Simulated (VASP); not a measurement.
# V2Ga5 (P4/mbm) in VASP: single point with LDA

Aim: the single point of V2Ga5 with LDA.

Everything below comes from runs of VASP 6.6.1. Logs are shortened: lines on timing, memory, paths and dates and some standing lists are left out, and cuts for length are marked.

## (1) The cell of the first run

The structure is tetragonal, space group P4/mbm (No. 127). Conventional cell: a = 9.764 Å, b = 9.764 Å, c = 2.024 Å, α = 90.00°, β = 90.00°, γ = 90.00°. Within 2.9 Å of V (site symmetry m2m) lie 2 V at 2.02 Å and 10 Ga at 2.64 to 2.80 Å. Ga (site symmetry m) has 5 Ga at 2.02 to 2.95 Å and 4 V at 2.76 to 2.80 Å within 3.0 Å. Within 2.7 Å of Ga (site symmetry mmm) lie 2 Ga at 2.02 Å and 4 V at 2.64 Å.

## (2) Single point, LDA

INCAR

```
ALGO     = Normal         # electronic algorithm
EDIFF    = 1E-6           # SCF threshold, eV
ENCUT    = 520            # plane-wave cutoff, eV
GGA      = CA             # functional
ISIF     = 2              # what is computed and relaxed
ISMEAR   = 0              # smearing method
LASPH    = T              # aspherical terms in the spheres
LCHARG   = F              # write CHGCAR
LREAL    = F              # projectors in reciprocal space
LWAVE    = F              # write WAVECAR
NBANDS   = 104            # bands
NELM     = 80             # most SCF steps
PREC     = Accurate       # precision mode
SIGMA    = 0.1            # smearing width, eV
```

KPOINTS

```
k-points
0
Gamma
  1 1 1
```

POSCAR

```
V2Ga5
1.0
    9.7643918104      0.0000000000      0.0000000000
    0.0000000000      9.7643918104      0.0000000000
    0.0000000000      0.0000000000      2.0239773512
V Ga
4 10
Direct
    0.3236354555      0.8236354555      0.5000000000
    0.1763645445      0.3236354555      0.5000000000
    0.6763645445      0.1763645445      0.5000000000
    0.8236354555      0.6763645445      0.5000000000
    0.2961640799      0.5576448916      0.0000000000
    0.4423551084      0.2961640799      0.0000000000
    0.7038359201      0.4423551084      0.0000000000
    0.5576448916      0.7038359201      0.0000000000
    0.7961640799      0.9423551084      0.0000000000
    0.9423551084      0.2038359201      0.0000000000
    0.2038359201      0.0576448916      0.0000000000
    0.0576448916      0.7961640799      0.0000000000
    0.5000000000      0.0000000000      0.0000000000
    0.0000000000      0.5000000000      0.0000000000
```

Potentials or basis: VASP PAW LDA potentials, release 64 (V_sv, Ga_d).

On the command line:

```
$ cat potpaw_LDA.64/V_sv/POTCAR potpaw_LDA.64/Ga_d/POTCAR > POTCAR
$ mpirun -np 1 vasp_gam > vasp.out
```

OUTCAR:

```text
EDIFF = 1E-6
   ENCUT = 520
   GGA = CA
   ISIF = 2
   ISMEAR = 0
   LASPH = T
   LREAL = F
   NELM = 80
   PREC = Accurate

 ion  position               nearest neighbor table
   1  0.324  0.824  0.500-  13 2.64  13 2.64   8 2.76   8 2.76  11 2.76  11 2.76  12 2.80   5 2.80
                            12 2.80   5 2.80
   2  0.176  0.324  0.500-  14 2.64  14 2.64   5 2.76   5 2.76  10 2.76  10 2.76   6 2.80   6 2.80
                            11 2.80  11 2.80
   3  0.676  0.176  0.500-  13 2.64  13 2.64   6 2.76   6 2.76   9 2.76   9 2.76   7 2.80   7 2.80
                            10 2.80  10 2.80
   4  0.824  0.676  0.500-  14 2.64  14 2.64   7 2.76   7 2.76  12 2.76  12 2.76   8 2.80   9 2.80
                             9 2.80   8 2.80
   5  0.296  0.558  0.000-   2 2.76   2 2.76   1 2.80   1 2.80
   6  0.442  0.296  0.000-   3 2.76   3 2.76   2 2.80   2 2.80
   7  0.704  0.442  0.000-   4 2.76   4 2.76   3 2.80   3 2.80
   8  0.558  0.704  0.000-   1 2.76   1 2.76   4 2.80   4 2.80
   9  0.796  0.942  0.000-   3 2.76   3 2.76   4 2.80   4 2.80
  10  0.942  0.204  0.000-   2 2.76   2 2.76   3 2.80   3 2.80
  11  0.204  0.058  0.000-   1 2.76   1 2.76   2 2.80   2 2.80
  12  0.058  0.796  0.000-   4 2.76   4 2.76   1 2.80   1 2.80
  13  0.500  0.000  0.000-   1 2.64   3 2.64   1 2.64   3 2.64
  14  0.000  0.500  0.000-   2 2.64   4 2.64   2 2.64   4 2.64

  LATTYP: Found a simple tetragonal cell.
 ALAT       =     9.7643918104
 C/A-ratio  =     0.2072814560

  Lattice vectors:

 A1 = (   9.7643918104,   0.0000000000,   0.0000000000)
 A2 = (   0.0000000000,   9.7643918104,   0.0000000000)
 A3 = (   0.0000000000,   0.0000000000,   2.0239773512)

Analysis of symmetry for initial positions (statically):
=====================================================================
 Subroutine PRICEL returns:
 Original cell was already a primitive cell.

 Routine SETGRP: Setting up the symmetry group for a
 simple tetragonal supercell.

 Subroutine GETGRP returns: Found 16 space group operations
 (whereof  8 operations were pure point group operations)
 out of a pool of 16 trial point group operations.

The static configuration has the point symmetry C_4h.
 The point group associated with its full space group is D_4h.

Analysis of symmetry for dynamics (positions and initial velocities):
=====================================================================
 Subroutine PRICEL returns:
 Original cell was already a primitive cell.

 Routine SETGRP: Setting up the symmetry group for a
 simple tetragonal supercell.

 Subroutine GETGRP returns: Found 16 space group operations
 (whereof  8 operations were pure point group operations)
 out of a pool of 16 trial point group operations.

The dynamic configuration has the point symmetry C_4h.
 The point group associated with its full space group is D_4h.

 Subroutine INISYM returns: Found 16 space group operations
 (whereof  8 operations are pure point group operations),
 and found     1 'primitive' translations

----------------------------------------------------------------------------------------

                                     Primitive cell

  volume of cell :     192.9728

  direct lattice vectors                    reciprocal lattice vectors
     9.764391810  0.000000000  0.000000000     0.102412933  0.000000000  0.000000000
     0.000000000  9.764391810  0.000000000     0.000000000  0.102412933  0.000000000
     0.000000000  0.000000000  2.023977351     0.000000000  0.000000000  0.494076675

  length of vectors
     9.764391810  9.764391810  2.023977351     0.102412933  0.102412933  0.494076675

  position of ions in fractional coordinates (direct lattice)
     0.323635456  0.823635456  0.500000000
     0.176364544  0.323635456  0.500000000
     0.676364544  0.176364544  0.500000000
     0.823635456  0.676364544  0.500000000
     0.296164080  0.557644892  0.000000000
     0.442355108  0.296164080  0.000000000
     0.703835920  0.442355108  0.000000000
     0.557644892  0.703835920  0.000000000
     0.796164080  0.942355108  0.000000000
     0.942355108  0.203835920  0.000000000
     0.203835920  0.057644892  0.000000000
     0.057644892  0.796164080  0.000000000
     0.500000000  0.000000000  0.000000000
     0.000000000  0.500000000  0.000000000

  ion indices of the primitive-cell ions
   primitive index   ion index
                 1           1
                 2           2
                 3           3
                 4           4
                 5           5
                 6           6
                 7           7
                 8           8
                 9           9
                10          10
                11          11
                12          12
                13          13
                14          14

----------------------------------------------------------------------------------------

 KPOINTS: k-points

Automatic generation of k-mesh.
 Grid dimensions read from file:
 generate k-points for:    1    1    1

 Generating k-lattice:

  Cartesian coordinates                     Fractional coordinates (reciprocal lattice)
     0.102412933  0.000000000  0.000000000     1.000000000  0.000000000  0.000000000
     0.000000000  0.102412933  0.000000000     0.000000000  1.000000000  0.000000000
     0.000000000  0.000000000  0.494076675     0.000000000  0.000000000  1.000000000

  Length of vectors
     0.102412933  0.102412933  0.494076675

  Shift w.r.t. Gamma in fractional coordinates (k-lattice)
     0.000000000  0.000000000  0.000000000

 Subroutine IBZKPT returns following result:
 ===========================================

 Found      1 irreducible k-points:

 Following reciprocal coordinates:
            Coordinates               Weight
  0.000000  0.000000  0.000000      1.000000
   k-points           NKPTS =      1   k-points in BZ     NKDIM =      1   number of bands    NBANDS=    104
   number of dos      NEDOS =    301   number of ions     NIONS =     14
   total plane-waves  NPLWV = 102400
   dimension x,y,z NGX =    80 NGY =   80 NGZ =   16
   dimension x,y,z NGXF=   160 NGYF=  160 NGZF=   32
   ions per type =               4  10
   NGX,Y,Z   is equivalent  to a cutoff of  13.62, 13.62, 13.14 a.u.
   NGXF,Y,Z  is equivalent  to a cutoff of  27.24, 27.24, 26.28 a.u.
 SYSTEM =  unknown system
   PREC   = accura    normal or accurate (medium, high low for compatibility)
   ISTART =      0    job   : 0-new  1-cont  2-samecut
   ICHARG =      2    charge: 1-file 2-atom 10-const
   ISPIN  =      1    spin polarized calculation?
   LNONCOLLINEAR =      F non collinear calculations
   LSORBIT =      F    spin-orbit coupling
   LASPH  =      T    aspherical Exc in radial PAW
   ENCUT  =  520.0 eV  38.22 Ry    6.18 a.u.  18.16 18.16  3.76*2*pi/ulx,y,z
   NELM   =     80;   NELMIN=  2; NELMDL= -5     # of ELM steps
   EDIFF  = 0.1E-05   stopping-criterion for ELM
   LREAL  =      F    real-space projection
   EDIFFG = 0.1E-04   stopping-criterion for IOM
   NSW    =      0    number of steps for IOM
   IBRION =     -1    ionic relax: 0-MD 1-quasi-New 2-CG
   NFREE  =      0    steps in history (QN), initial steepest desc. (CG)
   ISIF   =      2    stress and relaxation
   ISYM   =      2    0-nonsym 1-usesym 2-fastsym
   POTIM  = 0.5000    time-step for ionic-motion
   TEBEG  =    0.0;   TEEND  =   0.0 temperature during run
   PSTRESS=    0.0 pullay stress
   NELECT =     182.0000    total number of electrons
   NUPDOWN=      -1.0000    fix difference up-down
   EMIN   =  10.00;   EMAX   =-10.00  energy-range for DOS
   EFERMI =   0.00;   METHOD = LEGACY
   ISMEAR =     0;   SIGMA  =   0.10  broadening in eV -4-tet -1-fermi 0-gaus
   EFERMI_NEDOS =   21; number of points for ismear=-14 and -15
   IALGO  =     38    algorithm
   IMIX   =      4    mixing-type and parameters
     AMIX     =   0.40;   BMIX     =  1.00
     AMIX_MAG =   1.60;   BMIX_MAG =  1.00
  volume/ion in A,a.u.               =      13.78        93.02
  Fermi-wavevector in a.u.,A,eV,Ry     =   1.605462  3.033883 35.069115  2.577507
  Thomas-Fermi vector in A             =   2.701804
   LORBIT       =      0    0 simple, 1 ext, 2 COOP (PROOUT), +10 PAW based schemes
   GGA     = CA    functional components
   LHFCALC =     F    Hartree Fock is set to
   AEXX    =    0.0000 exact exchange contribution
   IVDW    =     0    specifies the selected vdW correction
   LEPSILON=     F    determine dielectric tensor
   LRPA    =     F    only Hartree local field effects (RPA)
 non-spin polarized calculation
 Gauss-broadening in eV      SIGMA  =   0.10
  energy-cutoff  :      520.00
  volume of cell :      192.97
 maximum number of plane-waves:      2616
 NGX is ok and might be reduce to    80
   NGX = 37   NGY = 37   NGZ =  7

 number of electron     182.0000025 magnetization

 Free energy of the ion-electron system (eV)
  ---------------------------------------------------
  ext. energy  EPLUGINS =         0.00000000
  ---------------------------------------------------
  free energy    TOTEN  =      -154.29222343 eV

  energy without entropy =     -154.29197672  energy(sigma->0) =     -154.29210007

 E-fermi :   6.8171     XC(G=0): -12.8724

 val. band max:        6.5691012811   @ k =   0.0000   0.0000   0.0000
 cond. band min:       7.0779402125   @ k =   0.0000   0.0000   0.0000
 fundamental gap:      0.5088389314
 Fermi energy:         6.8170741691

 k-point     1 :       0.0000    0.0000    0.0000
  band No.  band energies     occupation
      1     -56.3635      2.00000
      2     -56.3635      2.00000
      3     -56.3635      2.00000
      4     -56.3635      2.00000
      5     -30.6317      2.00000
      6     -30.6310      2.00000
[... 95 lines left out ...]
    102      11.0387      0.00000
    103      11.2168      0.00000
 [bands above 103 left out]

------------------------ aborting loop because EDIFF is reached ----------------------------------------

  FORCE on cell =-STRESS in cart. coord.  units (eV):
  Direction    XX          YY          ZZ          XY          YZ          ZX
  --------------------------------------------------------------------------------------
  -------------------------------------------------------------------------------------
  Total        0.3242448      0.3242448      9.2594693      0.0000000      0.0000000     -0.0000000
  in kB        2.6920773      2.6920773     76.8777447      0.0000000      0.0000000     -0.0000000
  external PRESSURE =      27.4206331 kB  Pullay stress =       0.0000000 kB

 VOLUME and BASIS-vectors are now :
 -----------------------------------------------------------------------------
  energy-cutoff  :      520.00
  volume of cell :      192.97
      direct lattice vectors                 reciprocal lattice vectors
     9.764391810  0.000000000  0.000000000     0.102412933  0.000000000  0.000000000
     0.000000000  9.764391810  0.000000000     0.000000000  0.102412933  0.000000000
     0.000000000  0.000000000  2.023977351     0.000000000  0.000000000  0.494076675

 POSITION                                       TOTAL-FORCE (eV/Angst)
 -----------------------------------------------------------------------------------
      3.16010      8.04230      1.01199        -0.007129     -0.007129      0.000000
      1.72209      3.16010      1.01199         0.007129     -0.007129      0.000000
      6.60429      1.72209      1.01199         0.007129      0.007129     -0.000000
      8.04230      6.60429      1.01199        -0.007129      0.007129     -0.000000
      2.89186      5.44506      0.00000        -0.000292      0.001920      0.000000
      4.31933      2.89186      0.00000        -0.001920     -0.000292     -0.000000
      6.87253      4.31933      0.00000         0.000292     -0.001920      0.000000
      5.44506      6.87253      0.00000         0.001920      0.000292      0.000000
      7.77406      9.20152      0.00000        -0.000292     -0.001920      0.000000
      9.20152      1.99033      0.00000        -0.001920      0.000292     -0.000000
      1.99033      0.56287      0.00000         0.000292      0.001920      0.000000
      0.56287      7.77406      0.00000         0.001920     -0.000292      0.000000
      4.88220      0.00000      0.00000         0.000000      0.000000      0.000000
      0.00000      4.88220      0.00000         0.000000      0.000000      0.000000
 -----------------------------------------------------------------------------------
    total drift:                               -0.000000     -0.000000      0.000000

  FREE ENERGIE OF THE ION-ELECTRON SYSTEM (eV)
  ---------------------------------------------------
  free  energy   TOTEN  =      -154.2922234313 eV

  energy  without entropy=     -154.2919767152  energy(sigma->0) =     -154.29210007
```

Run time: 28 s. Hardware: 1 thread of Intel Xeon 6975P-C (Granite Rapids), shared host; peak memory 0.23 GiB.

Results:

```
Free energy   : -154.2922 eV
Pressure      : 2.7 GPa
Largest force : 0.010 eV/Å
```

Forces in eV/Å, atoms in the order of the input:
```
V   -0.007 -0.007  0.000
V    0.007 -0.007  0.000
V    0.007  0.007  0.000
V   -0.007  0.007  0.000
Ga   0.000  0.002  0.000
Ga  -0.002  0.000  0.000
Ga   0.000 -0.002  0.000
Ga   0.002  0.000  0.000
Ga   0.000 -0.002  0.000
Ga  -0.002  0.000  0.000
Ga   0.000  0.002  0.000
Ga   0.002  0.000  0.000
Ga   0.000  0.000  0.000
Ga   0.000  0.000  0.000
```

Levels at points of the mesh, in eV from the Fermi level:
| k point | band 89 | band 90 | band 91 | band 92 | band 93 | band 94 |
| --- | --- | --- | --- | --- | --- | --- |
| (0.00, 0.00, 0.00) | -1.71 | -1.58 | -0.25 | 0.26 | 0.26 | 0.33 |

Caveat: the k points lie up to 3.10 Å⁻¹ apart, too coarse for converged energies and pressures of a metal; atoms lie so close that the PAW spheres overlap strongly, which falsifies energies and pressures.
